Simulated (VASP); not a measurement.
# Ba2N (R-3m) in VASP: single point with PBEsol

Aim: the single point of Ba2N with PBEsol.

Everything below comes from runs of VASP 6.6.1. Logs are shortened: lines on timing, memory, paths and dates and some standing lists are left out, and cuts for length are marked.

## 1. The cell of the first run

It takes space group R-3m (No. 166, trigonal). Conventional cell: a = 3.925 Å, b = 3.925 Å, c = 22.491 Å, α = 90.00°, β = 90.00°, γ = 120.00°. Within 4.0 Å of Ba (site symmetry 3m) lie 3 N at 2.71 Å and 9 Ba at 3.72 to 3.92 Å. Within 3.6 Å of N (site symmetry -3m) lie 6 Ba at 2.71 Å.

## 2. Single point, PBEsol

The input, INCAR:

```
SYSTEM = Ba2N
  PREC = Accurate
  ENCUT = 520
  EDIFF = 1E-7
  ISMEAR = 0
  SIGMA = 0.1
  LREAL = .False.
  LASPH = .True.
  NELM = 80
  ALGO = Normal
  ISIF = 2
  LWAVE = .False.
  LCHARG = .False.
  GGA = PS
  NBANDS = 20
```

The input, KPOINTS:

```
Automatic mesh
0
Gamma
  12 12 12
  0 0 0
```

The input, POSCAR:

```
Ba2N
1.0
    1.9623370049      1.1329557980      7.4970006162
   -1.9623370049      1.1329557980      7.4970006162
    0.0000000000     -2.2659115960      7.4970006162
Ba N
2 1
Direct
    0.2676263566      0.2676263566      0.2676263566
    0.7323736434      0.7323736434      0.7323736434
    0.0000000000      0.0000000000      0.0000000000
```

Potentials or basis: VASP PAW PBE potentials, release 64 (Ba_sv, N).

On the command line:

```sh
$ cat potpaw_PBE.64/Ba_sv/POTCAR potpaw_PBE.64/N/POTCAR > POTCAR
$ mpirun -np 1 vasp_std > vasp.out
```

OUTCAR:

```text
SYSTEM = Ba2N
   PREC = Accurate
   ENCUT = 520
   EDIFF = 1E-7
   ISMEAR = 0
   LREAL = .False.
   LASPH = .True.
   NELM = 80
   ISIF = 2
   GGA = PS

 ion  position               nearest neighbor table
   1  0.268  0.268  0.268-   3 2.71   3 2.71   3 2.71   2 3.72   2 3.72   2 3.72
   2  0.732  0.732  0.732-   3 2.71   3 2.71   3 2.71   1 3.72   1 3.72   1 3.72
   3  0.000  0.000  0.000-   2 2.71   1 2.71   2 2.71   2 2.71   1 2.71   1 2.71

  LATTYP: Found a trigonal (rhomboedric) cell.
 ALAT       =     7.8319457097
 COS(alpha) =     0.8744438916

  Lattice vectors:

 A1 = (   1.9623370049,   1.1329557980,   7.4970006162)
 A2 = (  -1.9623370049,   1.1329557980,   7.4970006162)
 A3 = (   0.0000000000,  -2.2659115960,   7.4970006162)

Analysis of symmetry for initial positions (statically):
=====================================================================
 Subroutine PRICEL returns:
 Original cell was already a primitive cell.

 Routine SETGRP: Setting up the symmetry group for a
 trigonal (rhombohedral) supercell.

 Subroutine GETGRP returns: Found 12 space group operations
 (whereof 12 operations were pure point group operations)
 out of a pool of 12 trial point group operations.

The static configuration has the point symmetry D_3d.

Analysis of symmetry for dynamics (positions and initial velocities):
=====================================================================
 Subroutine PRICEL returns:
 Original cell was already a primitive cell.

 Routine SETGRP: Setting up the symmetry group for a
 trigonal (rhombohedral) supercell.

 Subroutine GETGRP returns: Found 12 space group operations
 (whereof 12 operations were pure point group operations)
 out of a pool of 12 trial point group operations.

The dynamic configuration has the point symmetry D_3d.

 Subroutine INISYM returns: Found 12 space group operations
 (whereof 12 operations are pure point group operations),
 and found     1 'primitive' translations

----------------------------------------------------------------------------------------

                                     Primitive cell

  volume of cell :     100.0058

  direct lattice vectors                    reciprocal lattice vectors
[... 85 lines left out ...]
   LSORBIT =      F    spin-orbit coupling
   LASPH  =      T    aspherical Exc in radial PAW
   ENCUT  =  520.0 eV  38.22 Ry    6.18 a.u.  14.56 14.56 14.56*2*pi/ulx,y,z
   NELM   =     80;   NELMIN=  2; NELMDL= -5     # of ELM steps
   EDIFF  = 0.1E-06   stopping-criterion for ELM
   LREAL  =      F    real-space projection
   EDIFFG = 0.1E-05   stopping-criterion for IOM
   NSW    =      0    number of steps for IOM
   IBRION =     -1    ionic relax: 0-MD 1-quasi-New 2-CG
   NFREE  =      0    steps in history (QN), initial steepest desc. (CG)
   ISIF   =      2    stress and relaxation
   ISYM   =      2    0-nonsym 1-usesym 2-fastsym
   POTIM  = 0.5000    time-step for ionic-motion
   TEBEG  =    0.0;   TEEND  =   0.0 temperature during run
   PSTRESS=    0.0 pullay stress
   NELECT =      25.0000    total number of electrons
   NUPDOWN=      -1.0000    fix difference up-down
   EMIN   =  10.00;   EMAX   =-10.00  energy-range for DOS
   EFERMI =   0.00;   METHOD = LEGACY
   ISMEAR =     0;   SIGMA  =   0.10  broadening in eV -4-tet -1-fermi 0-gaus
   EFERMI_NEDOS =   21; number of points for ismear=-14 and -15
   IALGO  =     38    algorithm
   IMIX   =      4    mixing-type and parameters
     AMIX     =   0.40;   BMIX     =  1.00
     AMIX_MAG =   1.60;   BMIX_MAG =  1.00
  volume/ion in A,a.u.               =      33.34       224.96
  Fermi-wavevector in a.u.,A,eV,Ry     =   1.031287  1.948851 14.470527  1.063554
  Thomas-Fermi vector in A             =   2.165428
   LORBIT       =      0    0 simple, 1 ext, 2 COOP (PROOUT), +10 PAW based schemes
   GGA     = PS    functional components
   LHFCALC =     F    Hartree Fock is set to
   AEXX    =    0.0000 exact exchange contribution
   IVDW    =     0    specifies the selected vdW correction
   LEPSILON=     F    determine dielectric tensor
   LRPA    =     F    only Hartree local field effects (RPA)
 non-spin polarized calculation
 Gauss-broadening in eV      SIGMA  =   0.10
  energy-cutoff  :      520.00
  volume of cell :      100.01
 maximum number of plane-waves:      2740
 NGX is ok and might be reduce to    60
   NGX = 29   NGY = 29   NGZ = 29

 number of electron      25.0000001 magnetization

 Free energy of the ion-electron system (eV)
  ---------------------------------------------------
  ext. energy  EPLUGINS =         0.00000000
  ---------------------------------------------------
  free energy    TOTEN  =       -14.29399426 eV

  energy without entropy =      -14.28291953  energy(sigma->0) =      -14.28845689

 E-fermi :   2.7011     XC(G=0):  -8.5674

 val. band max:        2.7008260034   @ k =   0.3333   0.2500   0.0000
 cond. band min:       2.7092334381   @ k =   0.5000  -0.0000   0.0000
 fundamental gap:      0.0084074347
 Fermi energy:         2.7010764335

 k-point     1 :       0.0000    0.0000    0.0000
  band No.  band energies     occupation
      1     -25.4093      2.00000
      2     -25.2077      2.00000
      3     -12.0513      2.00000
      4     -10.0892      2.00000
      5     -10.0892      2.00000
      6     -10.0625      2.00000
[... 541 lines left out ...]
     19       7.3444      0.00000
     20       8.0416      0.00000

 [... further k-points ...]

------------------------ aborting loop because EDIFF is reached ----------------------------------------

  FORCE on cell =-STRESS in cart. coord.  units (eV):
  Direction    XX          YY          ZZ          XY          YZ          ZX
  --------------------------------------------------------------------------------------
  -------------------------------------------------------------------------------------
  Total        0.6470952      0.6470952      0.6561802      0.0000000     -0.0000000      0.0000000
  in kB       10.3670075     10.3670075     10.5125569      0.0000000     -0.0000000      0.0000000
  external PRESSURE =      10.4155239 kB  Pullay stress =       0.0000000 kB

 VOLUME and BASIS-vectors are now :
 -----------------------------------------------------------------------------
  energy-cutoff  :      520.00
  volume of cell :      100.01
      direct lattice vectors                 reciprocal lattice vectors
     1.962337005  1.132955798  7.497000616     0.254798232  0.147107828  0.044462226
    -1.962337005  1.132955798  7.497000616    -0.254798232  0.147107828  0.044462226
     0.000000000 -2.265911596  7.497000616     0.000000000 -0.294215656  0.044462226

 POSITION                                       TOTAL-FORCE (eV/Angst)
 -----------------------------------------------------------------------------------
      0.00000      0.00000      6.01918         0.000000      0.000000     -0.226032
      0.00000      0.00000     16.47182         0.000000     -0.000000      0.226032
      0.00000      0.00000      0.00000         0.000000     -0.000000      0.000000
 -----------------------------------------------------------------------------------
    total drift:                               -0.000000     -0.000000      0.000000

  FREE ENERGIE OF THE ION-ELECTRON SYSTEM (eV)
  ---------------------------------------------------
  free  energy   TOTEN  =       -14.2939942552 eV

  energy  without entropy=      -14.2829195294  energy(sigma->0) =      -14.28845689
```

OSZICAR:

```text
N       E                     dE             d eps       ncg     rms          rms(c)
DAV:   1     0.161149755021E+03    0.16115E+03   -0.10734E+04  7560   0.106E+03
DAV:   2    -0.801797277927E+01   -0.16917E+03   -0.16362E+03 10268   0.219E+02
DAV:   3    -0.200190636091E+02   -0.12001E+02   -0.11897E+02  9840   0.609E+01
DAV:   4    -0.204101703716E+02   -0.39111E+00   -0.38811E+00 11852   0.928E+00
DAV:   5    -0.204144177005E+02   -0.42473E-02   -0.42453E-02  9268   0.932E-01    0.123E+01
DAV:   6    -0.149569873742E+02    0.54574E+01   -0.44902E+01  8520   0.263E+01    0.876E+00
DAV:   7    -0.144256285864E+02    0.53136E+00   -0.46041E+00  8976   0.927E+00    0.294E+00
DAV:   8    -0.142959735934E+02    0.12965E+00   -0.57960E-01  8548   0.350E+00    0.111E+00
DAV:   9    -0.142933256011E+02    0.26480E-02   -0.35059E-02 11128   0.899E-01    0.526E-01
DAV:  10    -0.142942450868E+02   -0.91949E-03   -0.15099E-02  9048   0.636E-01    0.163E-01
DAV:  11    -0.142941231772E+02    0.12191E-03   -0.64810E-03  9976   0.329E-01    0.742E-02
DAV:  12    -0.142939912069E+02    0.13197E-03   -0.10661E-03  9728   0.142E-01    0.115E-02
DAV:  13    -0.142939938146E+02   -0.26077E-05   -0.39969E-05  9072   0.356E-02    0.469E-03
DAV:  14    -0.142939944943E+02   -0.67975E-06   -0.46456E-06  9744   0.987E-03    0.383E-03
DAV:  15    -0.142939943310E+02    0.16336E-06   -0.42518E-06  8728   0.736E-03    0.154E-03
DAV:  16    -0.142939942552E+02    0.75771E-07   -0.80366E-07  7428   0.335E-03
   1 F= -.14293994E+02 E0= -.14288457E+02  d E =-.110747E-01
```

stdout:

```text
POSCAR found type information on POSCAR BaN
 POSCAR found :  2 types and       3 ions
 scaLAPACK will be used
 -----------------------------------------------------------------------------
|                                                                             |
|                                                                             |
|     You enforced a specific xc type in the INCAR file but a different       |
|     I HOPE YOU KNOW WHAT YOU ARE DOING!                                     |
|                                                                             |
 -----------------------------------------------------------------------------

 LDA part: xc-table for (Slater+PW92), standard interpolation
 POSCAR, INCAR and KPOINTS ok, starting setup
 FFT: planning ... GRIDC
 FFT: planning ... GRID_SOFT
 FFT: planning ... GRID
 WAVECAR not read
 entering main loop
```

Run time: 42 min. Hardware: 1 thread of Oxide Virtual Turin-like, shared host; peak memory 0.68 GiB.

What came out:

```
Free energy            : -14.2940 eV
Pressure               : 1.0 GPa
Largest force          : 0.226 eV/Å
Band gap on the k mesh : zero (an odd number of electrons rules out a gap without spin polarisation)
```

Forces in eV/Å, atoms in the order of the input:
```
Ba   0.000  0.000 -0.226
Ba   0.000  0.000  0.226
N    0.000  0.000  0.000
```

Caveat: the PAW data sets were made with another functional, which shifts forces and pressure a little; spin-orbit coupling is left out, which moves the levels of the heavy elements.
